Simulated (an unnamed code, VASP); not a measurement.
# KCl (Fm-3m) in two plane-wave programs

Wanted: the spread between two codes on one cell, functional and k mesh. The cell is taken from a series of runs on this material, whose earlier steps may have relaxed, scaled, displaced or heated it; both programs get it as it stands.

Program: the unnamed code. Level of theory: plane waves, with VASP 6.6.1 beside it; PBE0 form with 50 % exact exchange. Results are calculated unless marked as measured.

## Step 1: The starting structure

The structure is cubic, space group Fm-3m (No. 225). Conventional cell: a = 6.243 Å, b = 6.243 Å, c = 6.243 Å, α = 90.00°, β = 90.00°, γ = 90.00°. Nearest to K lie 6 Cl at 3.12 Å. Nearest to Cl lie 6 K at 3.12 Å. Farther neighbours and most contacts between anions are not listed.

Structure file:

```
K Cl
1.0
     0.00000    3.12148    3.12148
     3.12148    0.00000    3.12148
     3.12148    3.12148    0.00000
K Cl
1 1
Direct
  0.00000 0.00000 0.00000
  0.50000 0.50000 0.50000
```

## Step 2: VASP: single point, PBE0 form with 50 % exact exchange

With cell and atoms fixed, the geometry can't cause a difference; cores, projectors, grids and the points listed under the comparison can.

Lines of VASP's logs that name or quote its potential files are left out.

The run reads the wave functions of an earlier VASP run, which isn't shown here.

The input, INCAR:

```
SYSTEM = KCl
PREC = Accurate
ENCUT = 400
EDIFF = 1E-06
NELM = 100
ISMEAR = -1
SIGMA = 0.01
LREAL = .FALSE.
ALGO = Normal
LHFCALC = .TRUE.
AEXX = 0.5
GGA = PE
LASPH = .TRUE.
NBANDS = 14
PRECFOCK = Fast
LORBIT = 11
LWAVE = .FALSE.
LCHARG = .FALSE.
KPAR = 8
ISIF = 2
```

The input, POSCAR:

```
KCl
1.0
    0.0000000000      3.1214817225      3.1214817225
    3.1214817225      0.0000000000      3.1214817225
    3.1214817225      3.1214817225      0.0000000000
K Cl
1 1
Direct
    0.0000000000      0.0000000000      0.0000000000
    0.5000000000      0.5000000000      0.5000000000
```

The input, KPOINTS:

```
Automatic mesh
0
Gamma
4 4 4
0 0 0
```

PAW data sets: K_sv and Cl (PBE family, release 64).

Run with:

```sh
> mpirun -np 8 vasp_std
```

Numbers of over 12 decimals in the logs are rounded to 6 here.

Log:

```text
[banner, memory and clock lines left out]
running    8 mpi-ranks, on    1 nodes
 distrk:  each k-point on    1 cores,    8 groups
 distr:  one band on    1 cores,    1 groups

 POSCAR found type information on POSCAR K Cl
 POSCAR found :  2 types and       2 ions
|                                                                             |
|           W    W    AA    RRRRR   N    N  II  N    N   GGGG   !!!           |
|           W    W   A  A   R    R  NN   N  II  NN   N  G    G  !!!           |
|           W    W  A    A  R    R  N N  N  II  N N  N  G       !!!           |
|           W WW W  AAAAAA  RRRRR   N  N N  II  N  N N  G  GGG   !            |
|           WW  WW  A    A  R   R   N   NN  II  N   NN  G    G                |
|           W    W  A    A  R    R  N    N  II  N    N   GGGG   !!!           |
|                                                                             |
|     For optimal performance we recommend to set                             |
|       NCORE = 2 up to number-of-cores-per-socket                            |
|     NCORE specifies how many cores store one orbital (NPAR=cpu/NCORE).      |
|     This setting can greatly improve the performance of VASP for DFT.       |
|     The default, NCORE=1 might be grossly inefficient on modern             |
|     multi-core architectures or massively parallel machines. Do your        |
|     Unfortunately you need to use the default for GW and RPA                |
|     calculations (for HF NCORE is supported but not extensively tested      |
|     yet).                                                                   |
|                                                                             |

 LDA part: xc-table for (Slater+PW92), standard interpolation
 found WAVECAR, reading the header
 POSCAR, INCAR and KPOINTS ok, starting setup
 FFT: planning ... GRIDC
 FFT: planning ... GRID_SOFT
 FFT: planning ... GRID
 reading WAVECAR
 the WAVECAR file was read successfully
 initial charge from wavefunction
 entering main loop
       N       E                     dE             d eps       ncg     rms          rms(c)
DAV:   1    -0.100042740099E+02   -0.10004E+02   -0.41959E-01   230   0.739E+00    0.203E+00
DAV:   2    -0.100176680028E+02   -0.13394E-01   -0.28959E-02   292   0.132E+00    0.133E+00
DAV:   3    -0.100172005591E+02    0.46744E-03   -0.21673E-03   268   0.395E-01    0.776E-01
DAV:   4    -0.100168535772E+02    0.34698E-03   -0.55228E-04   332   0.207E-01    0.441E-01
DAV:   5    -0.100167860166E+02    0.67561E-04   -0.17442E-04   316   0.106E-01    0.252E-01
DAV:   6    -0.100167717685E+02    0.14248E-04   -0.39502E-05   348   0.444E-02    0.146E-01
DAV:   7    -0.100167656236E+02    0.61449E-05   -0.71665E-06   278   0.209E-02    0.852E-02
DAV:   8    -0.100167637809E+02    0.18427E-05   -0.31734E-06   266   0.153E-02    0.503E-02
DAV:   9    -0.100167637109E+02    0.69996E-07   -0.12483E-06   178   0.101E-02
   1 F= -.10016764E+02 E0= -.10016764E+02  d E =-.850669E-11
```

OUTCAR, selected parts (step 2):

```text
ion  position               nearest neighbor table
   1  0.000  0.000  0.000-   2 3.12   2 3.12   2 3.12   2 3.12   2 3.12   2 3.12
   2  0.500  0.500  0.500-   1 3.12   1 3.12   1 3.12   1 3.12   1 3.12   1 3.12

  LATTYP: Found a face centered cubic cell.
 ALAT       =     6.2429634450

 Subroutine GETGRP returns: Found 48 space group operations
 (whereof 48 operations were pure point group operations)

The static configuration has the point symmetry O_h .

 Found      8 irreducible k-points:

   k-points           NKPTS =      8   k-points in BZ     NKDIM =     64   number of bands    NBANDS=     14

   dimension x,y,z NGX =    30 NGY =   30 NGZ =   30
   dimension x,y,z NGXF=    60 NGYF=   60 NGZF=   60

   ENCUT  =  400.0 eV  29.40 Ry    5.42 a.u.   7.20  7.20  7.20*2*pi/ulx,y,z

   NELECT =      16.0000    total number of electrons

 k-points in reciprocal lattice and weights: Automatic mesh
   0.00000000  0.00000000  0.00000000       0.016
   0.25000000  0.00000000  0.00000000       0.125
   0.50000000  0.00000000  0.00000000       0.062
   0.25000000  0.25000000  0.00000000       0.094
   0.50000000  0.25000000  0.00000000       0.375
  -0.25000000  0.25000000  0.00000000       0.188
   0.50000000  0.50000000  0.00000000       0.047
  -0.25000000  0.50000000  0.25000000       0.094

  exchange ACFDT corr.  =         0.00000000  see jH, gK, PRB 81, 115126

 average (electrostatic) potential at core
       1 -25.7867       2 -85.7053

 E-fermi :  -4.3553

 k-point     1 :       0.0000    0.0000    0.0000
  band No.  band energies     occupation
    ...
      4     -16.5799      2.00000
      5     -16.5799      2.00000
      6      -4.5717      2.00000
      7      -4.5717      2.00000
      8      -4.5717      2.00000
      9       4.8768      0.00000
     10       8.4753      0.00000
     11       8.4753      0.00000
     12       8.4753      0.00000
     13       9.6369      0.00000
    ...

 k-point     2 :       0.2500    0.0000    0.0000
  band No.  band energies     occupation
    ...
      4     -16.5824      2.00000
      5     -16.4624      2.00000
      6      -5.2286      2.00000
      7      -4.7646      2.00000
      8      -4.7646      2.00000
      9       6.2111      0.00000
     10       8.1040      0.00000
     11       9.3444      0.00000
     12       9.3444      0.00000
     13      10.5482      0.00000
    ...

 k-point     3 :       0.5000    0.0000    0.0000
  band No.  band energies     occupation
    ...
      4     -16.5849      2.00000
      5     -16.3490      2.00000
      6      -5.7852      2.00000
      7      -4.9475      2.00000
      8      -4.9474      2.00000
      9       7.2640      0.00000
     10       8.6975      0.00000
     11      11.2106      0.00000
     12      11.2106      0.00000
     13      11.4941      0.00000
    ...

  Total        0.2015697      0.2015697      0.2015697      0.0000000     -0.0000000      0.0000000
  in kB        5.3091308      5.3091308      5.3091308      0.0000000     -0.0000000      0.0000000
  external PRESSURE =       5.3091308 kB  Pullay stress =       0.0000000 kB

  energy-cutoff  :      400.00
  volume of cell :       60.83
      direct lattice vectors                 reciprocal lattice vectors
     0.000000000  3.121481723  3.121481723    -0.160180339  0.160180339  0.160180339
     3.121481723  0.000000000  3.121481723     0.160180339 -0.160180339  0.160180339
     3.121481723  3.121481723  0.000000000     0.160180339  0.160180339 -0.160180339

 POSITION                                       TOTAL-FORCE (eV/Angst)
 -----------------------------------------------------------------------------------
      0.00000      0.00000      0.00000        -0.000000      0.000000     -0.000000
      3.12148      3.12148      3.12148         0.000000     -0.000000      0.000000
 -----------------------------------------------------------------------------------
    total drift:                               -0.000000     -0.000000     -0.000000

  FREE ENERGIE OF THE ION-ELECTRON SYSTEM (eV)
  ---------------------------------------------------
  free  energy   TOTEN  =       -10.0167637109 eV

  energy  without entropy=      -10.0167637109  energy(sigma->0) =      -10.01676371

 total charge
# of ion       s       p       d       tot
------------------------------------------
    1        1.959   5.669   0.017   7.645
    2        1.575   3.612   0.000   5.186
--------------------------------------------------
tot          3.534   9.281   0.017  12.832

[... 3 further parts left out ...]
```

The k-mesh is coarse for unscreened exact exchange, which converges slowly with it.

## Step 3: unnamed code: single point, PBE0 form with 50 % exact exchange

The unnamed code runs on its default PAW (the set named soft_2) files.

The same cell, functional, mesh and smearing now go to the unnamed code.

The input, input.yaml:

```yaml
crystal:
  lattice:
    - [0.0, 3.1214817225, 3.1214817225]
    - [3.1214817225, 0.0, 3.1214817225]
    - [3.1214817225, 3.1214817225, 0.0]
  atoms:
    - { symbol: K, position: [0.0, 0.0, 0.0] }
    - { symbol: Cl, position: [0.5, 0.5, 0.5] }
basis:
  ecutwfc: 420.0
  ecutrho_ratio: 4
  xc_grid: 2
  fft_grid_basis: typed
  precision: f64
kpoints:
  mp_grid: { grid: [4, 4, 4] }
  band_path: { path: [VBM, CBM], npoints: 1 }
hamiltonian:
  xc: { preset: pbe0, exx: 0.5 }
  pseudopotentials: { kind: paw }
scf:
  max_iter: 100
  occupations: { method: fermi_dirac, width: 0.01 }
output:
  forces: true
checkpoint:
  write: "../host.hyb2.run"
  compress: false
  write_wavefunctions: true
  write_every: 100000
```

Run with:

```sh
> dft run input.yaml --threads 32 --pin off --max-ram 131891MiB --backend cuda --events-out ev --progress --plain --runs-dir out
```

Log:

```text
Engine: dft, aarch64-unknown-linux-gnu
Pseudopotentials: kind: paw
Pseudopotential: K, paw, valence charge 9, recommended cutoff 420 eV (normal), K.paw
Pseudopotential: Cl, paw, valence charge 7, recommended cutoff 420 eV (normal), Cl.paw
Functional definition: unnamed
  parameter a_1 = 0.5
  exchange = (1 - a_1)*pbe_x + a_1*exact_x
  correlation = pbe_c
device memory: the entry about to start is reckoned to put 2.0 GiB on a device that reports 183.5 GiB free
GPU FFT provider: cuFFT
GPU libraries: cuBLAS 13.8.1, cuFFT 12.4.0, cuSOLVER 12.3.2
Crystal: 2 atoms, lattice volume = 60.829 Å³
Basis set: ecut = 420 eV, 1243 PW (Γ), exchange–correlation on 60×60×60 points (8 copies of the dense FFT grid, shifted against one another)
Bands: 12, of which v1, the nominal top of the filled ones, is band 8 counted from 1 (7 counted from 0)
Symmetry: 48 space group operations
Space group: Fm-3m (ITA 225), of the structure as read, at distance tolerance 3.9e-5 Å
k-points: 8 of 64
Non-local potential: K, projectors of the file, l = 0: 3, l = 1: 2, l = 2: 2
Non-local potential: Cl, projectors of the file, l = 0: 2, l = 1: 2, l = 2: 2
PAW form: soft (Blöchl's): semilocal exchange-correlation on the pseudo side does not see the compensation charge
PAW frozen core: K, regenerated for the run's functional, and the local potential with it (the file was generated under x = pbe(κ = 0.804, μ = 0.219515), c = pbe(β = 0.066725))
PAW frozen core: Cl, regenerated for the run's functional, and the local potential with it (the file was generated under x = pbe(κ = 0.804, μ = 0.219515), c = pbe(β = 0.066725))
PAW one-centre angular grid: K, 110 points (default); XC on 64 Gauss nodes
PAW one-centre angular grid: Cl, 110 points (default); XC on 64 Gauss nodes
Initial density: superposition of atomic densities (neutral atoms: chi_scale 0, normalization atom), corrected by the library's trained network
Initial wavefunctions: pseudopotential atomic-orbital guess
GPU buffer pool allocated for 27000 grid points (all kernels)
GPU transforms: local potential and band sums: pruned to the plane-wave sphere, on 30×30×30
Functional: x = pbe(κ = 0.804, μ = 0.219515), c = pbe(β = 0.066725), warm-up for x = 0.5 pbe(κ = 0.804, μ = 0.219515) + 0.5 exact, c = pbe(β = 0.066725)
SCF iter   1: F=—  HF=-2621.208510 eV  |Δ(HF+E_count)|=         —  Δρ=1.11e-3  dr2=8.69e-4  Hψ=709
preconditioner: auto → none  [insulator: Δε(μ)=5.251 eV  Ē_g=15.362 eV  σ=0.010 eV  W_gap=1.00  n_scr=14 (ndim 8)  ℏωp=17.8 eV  f_vac=0.077  D(μ)=0.00/eV (n_scr^D=0)]
iter 2 solved again at ethr=1.45e-7 eV; its pass at ethr=5.43e-6 eV (dr2=2.32e-5 eV) is discarded
SCF iter   2: F=-2621.208201 eV  HF=-2621.208218 eV  |Δ(HF+E_count)|=   2.93e-4  Δρ=1.95e-4  dr2=2.27e-5  Hψ=534
SCF 1 stopped early in 2 iterations: F = -2621.208201 eV  dr2 = 2.27e-5
  greatest PAW one-centre occupation: 0.988 electrons in one spin orbital (limit 2), on the K atom at site 0 (counted from 0), in its partial waves of l = 0
device memory: the entry about to start is reckoned to put 2.7 GiB on a device that reports 183.5 GiB free
GPU FFT provider: cuFFT
GPU libraries: cuBLAS 13.8.1, cuFFT 12.4.0, cuSOLVER 12.3.2
Initial density: handed on by an earlier stage of this run
Initial wavefunctions: those handed on with the density
GPU buffer pool allocated for 27000 grid points (all kernels)
GPU transforms: local potential and band sums: pruned to the plane-wave sphere, on 30×30×30
Functional: x = 0.5 pbe(κ = 0.804, μ = 0.219515) + 0.5 exact, c = pbe(β = 0.066725)
Exchange kernel: α = 0.5000, full range, Wigner–Seitz truncation, v(0) = 8579.0732 eV·Å³, q-mesh 4×4×4, nearest image of the exchange supercell L = 17.66 Å, pair-density grid 18×18×18, without the augmentation charges, whose exchange is taken in its separable form by FFT convolution over the k-point mesh (sized by the pseudopotential files, 25×25×25 at the most), smooth part of the exact exchange by density-matrix co
Frozen-core exchange: fock
SCF iter   1: F=—  HF=-2625.477603 eV  |Δ(HF+E_count)|=         —  Δρ=4.89e-3  dr2=8.53e-3  Hψ=526
preconditioner: auto → none  [insulator: Δε(μ)=9.369 eV  Ē_g=20.869 eV  σ=0.010 eV  W_gap=1.00  n_scr=14 (ndim 8)  ℏωp=17.8 eV  f_vac=0.077  D(μ)=0.00/eV (n_scr^D=0)]
SCF iter   2: F=—  HF=-2625.474471 eV  |Δ(HF+E_count)|=   3.13e-3  Δρ=2.17e-3  dr2=3.95e-3  Hψ=341
SCF iter   3: F=—  HF=-2625.487710 eV  |Δ(HF+E_count)|=   1.32e-2  Δρ=7.87e-4  dr2=7.19e-4  Hψ=382
SCF iter   4: F=—  HF=-2625.487522 eV  |Δ(HF+E_count)|=   1.88e-4  Δρ=1.62e-4  dr2=1.18e-4  Hψ=277
SCF iter   5: F=—  HF=-2625.488129 eV  |Δ(HF+E_count)|=   6.07e-4  Δρ=1.48e-4  dr2=2.97e-5  Hψ=376
SCF iter   6: F=-2625.488123 eV  HF=-2625.488123 eV  |Δ(HF+E_count)|=   6.75e-6  Δρ=1.77e-5  dr2=6.37e-6  Hψ=192
SCF 2 stopped early in 6 iterations: F = -2625.488123 eV  dr2 = 6.37e-6
  greatest PAW one-centre occupation: 0.990 electrons in one spin orbital (limit 2), on the K atom at site 0 (counted from 0), in its partial waves of l = 0
hybrid outer 1: dexx = +1.810e-2 eV, tail = 8.35e-5 eV
GPU FFT provider: cuFFT
GPU libraries: cuBLAS 13.8.1, cuFFT 12.4.0, cuSOLVER 12.3.2
GPU buffer pool allocated for 27000 grid points (all kernels)
GPU transforms: local potential and band sums: pruned to the plane-wave sphere, on 30×30×30
Exchange kernel: α = 0.5000, full range, Wigner–Seitz truncation, v(0) = 8579.0732 eV·Å³, q-mesh 4×4×4, nearest image of the exchange supercell L = 17.66 Å, pair-density grid 18×18×18, without the augmentation charges, whose exchange is taken in its separable form by FFT convolution over the k-point mesh (sized by the pseudopotential files, 25×25×25 at the most), smooth part of the exact exchange by density-matrix co
Frozen-core exchange: fock
SCF iter   1: F=—  HF=-2625.488419 eV  |Δ(HF+E_count)|=         —  Δρ=1.50e-4  dr2=5.36e-6  Hψ=258
preconditioner: auto → none  [insulator: Δε(μ)=9.432 eV  Ē_g=20.899 eV  σ=0.010 eV  W_gap=1.00  n_scr=14 (ndim 8)  ℏωp=17.8 eV  f_vac=0.103  D(μ)=0.00/eV (n_scr^D=0)]
SCF iter   2: F=—  HF=-2625.488416 eV  |Δ(HF+E_count)|=   2.18e-6  Δρ=4.67e-5  dr2=6.66e-7  Hψ=195
SCF iter   3: F=—  HF=-2625.488418 eV  |Δ(HF+E_count)|=   1.83e-6  Δρ=1.34e-5  dr2=1.89e-7  Hψ=296
SCF iter   4: F=-2625.488418 eV  HF=-2625.488418 eV  |Δ(HF+E_count)|=   4.62e-8  Δρ=1.02e-6  dr2=1.42e-8  Hψ=209
SCF 3 converged in 4 iterations: F = -2625.488418 eV  dr2 = 1.42e-8
  Residual-converged pass: ⟨swp⟩=2.2  Hψ=157  notcnv=0  max |occ|·‖R‖ = 6.5e-6 eV (tolerance 6.7e-6 eV)  dr2=1.42e-8  dr2_onsite=3.77e-11  max |Δocc| = 0.0e0
hybrid outer 2: dexx = +3.779e-6 eV, tail = 2.22e-7 eV, Δε = 6.07e-3 eV (about 3.38e-4 eV left of the loop's levels)
device memory: the entry about to start is reckoned to put 0.4 GiB on a device that reports 183.5 GiB free
NSCF: frozen V_eff on 16 k-points, pencils in batches of 32, up to order 56
device memory: the entry about to start is reckoned to put 0.4 GiB on a device that reports 183.5 GiB free
NSCF: frozen V_eff on 14 k-points, pencils in batches of 32, up to order 56
device memory: the entry about to start is reckoned to put 0.3 GiB on a device that reports 183.5 GiB free
NSCF: frozen V_eff on 3 k-points
device memory: the entry about to start is reckoned to put 0.3 GiB on a device that reports 183.5 GiB free
NSCF: frozen V_eff on 2 k-points
device memory: the entry about to start is reckoned to put 0.3 GiB on a device that reports 183.5 GiB free
NSCF: frozen V_eff on 2 k-points
device memory: the entry about to start is reckoned to put 0.3 GiB on a device that reports 183.5 GiB free
NSCF: frozen V_eff on 2 k-points
device memory: the entry about to start is reckoned to put 0.3 GiB on a device that reports 183.5 GiB free
NSCF: frozen V_eff on 2 k-points
hybrid SCF converged: 2 outer / 10 inner (+2 warm-up), last move |dexx| = 3.78e-6 eV, tail = 2.22e-7 eV
Stability not checked: this state was not tested for a lower state beside it, because the functional holds exact exchange (a hybrid, or Hartree-Fock), whose exchange loop this test does not read (fock_operator; see scf.lower_state_search)
Free energy (F): -2625.488420 eV
Frozen-core exchange: fock
Harris-Foulkes:  -2625.488420 eV  (|F-HF|=2.04e-10)
Internal energy: -2625.488420 eV  (E = F + TS)
E sigma→0 (E₀):  -2625.488420 eV
Fermi energy:    2.928180 eV
--- Per-component energies (eV) ---
  E_band       = -194.987382
  E_kinetic    = 416.575795
  E_local      = -824.319765  (includes V_loc(G=0)·N_el)
  E_nonlocal   = 40.792793
  E_hartree    = 276.478118
  E_xc         = -131.348023
  E_vxc        = -155.768031  (∫ρ·V_xc dr)
  E_exx        = -92.423322  (= α·E_x^exact, valence–valence)
  E_paw        = -1465.040425  (= ΣΔE_a)
  E_vpaw       = -40.377737  (= ΣTr[D̂ρ^β])
  E_aug_tail   = 0.000086  (compensation charges beyond the density's cutoff)
  E_ewald      = -845.737225
  E_core_change = -0.466449  (= ΣΔE_core)
  E_smearing   = -0.000000  (= −TS)
  E_closure    = -0.000003  (closes the sum)
  Σ components = -2625.488420   (vs F -2625.488420, Δ=0.00e0)
--- Forces (eV/Å), atoms counted from 1 ---
  atom   1  K     -0.00000000    -0.00000000    -0.00000000
  atom   2  Cl     0.00000000    -0.00000000    -0.00000000
  max |Σ_I F_I| component: 4.73e-30 eV/Å
--- Band table (eV; the first three rows and the last of 8) ---
  k-point 0: bands = ["-33.0249", "-16.2663", "-13.7636", "-13.7636", "-13.7636", "-1.7928", "-1.7928", "-1.7928", "7.6381", "11.2345"]
  k-point 1: bands = ["-33.0182", "-16.3385", "-13.7662", "-13.7662", "-13.6471", "-2.4535", "-1.9895", "-1.9895", "8.9773", "10.8649"]
  k-point 2: bands = ["-33.0116", "-16.4050", "-13.7688", "-13.7688", "-13.5345", "-3.0132", "-2.1760", "-2.1760", "10.0314", "11.4647"]
  k-point 7: bands = ["-33.0076", "-16.2213", "-13.8827", "-13.8827", "-13.6800", "-2.3644", "-2.3490", "-2.3490", "10.6726", "10.6726"]
  guard bands above this table: 2 of the run's 12 bands. The solve was not asked for them (output.publish_guard_bands: true or output.eigenvalues: true publishes all)
```

The job ended after 6.3 s (1 × NVIDIA GB200 with 32 threads of Arm Neoverse V2, shared host; peak memory 1.2 GiB).

Reading the cycles: dr2 is the Hartree energy of the density residual (eV), the measure of convergence; HF is the Harris–Foulkes estimate of the energy, which meets the free energy F at convergence.

## Step 4: Comparison

Known differences besides the potentials themselves: exact exchange at q = 0 is treated differently, which shows on coarse meshes; VASP keeps PBE cores, the unnamed code makes them for the functional; the cutoff is 420 eV in the unnamed code and 400 eV in VASP; VASP takes a coarser grid for exact exchange (PRECFOCK = Fast). Total energies have different zeros and are not compared.

Both answers:

| quantity | unnamed code | VASP | difference |
| --- | --- | --- | --- |
| gap on the k mesh (eV) | 9.431 | 9.448 | -0.018 |

A gap on the mesh is an upper bound, since the band edges may lie between its points.

## Step 5: Outcome

| Item | Value |
| --- | --- |
| difference in gap on the k mesh (single point, PBE0 form with 50 % exact exchange) | -0.018 eV |

What this shows: The difference in gap on the k mesh is -0.018 eV (single point, PBE0 form with 50 % exact exchange), within the 0.08 eV picked in this series as the mark of a large difference. How closely two codes agree says nothing of how well the functional describes the real material.

[Lines on the potential files, build, host, timing and source positions are cut from VASP's logs without a mark.]

[Logs are printed without paths, hosts, clocks, repeated set-up lines and the standing remarks that a program may print on its own settings, such as how far it seeks lower states.]

[Hosts, paths, dates, database ids (printed as entryN), source tags and the programs' standing remarks are cut or masked in the printed files.]

[VASP runs that did not converge can be left out without a line of their own.]
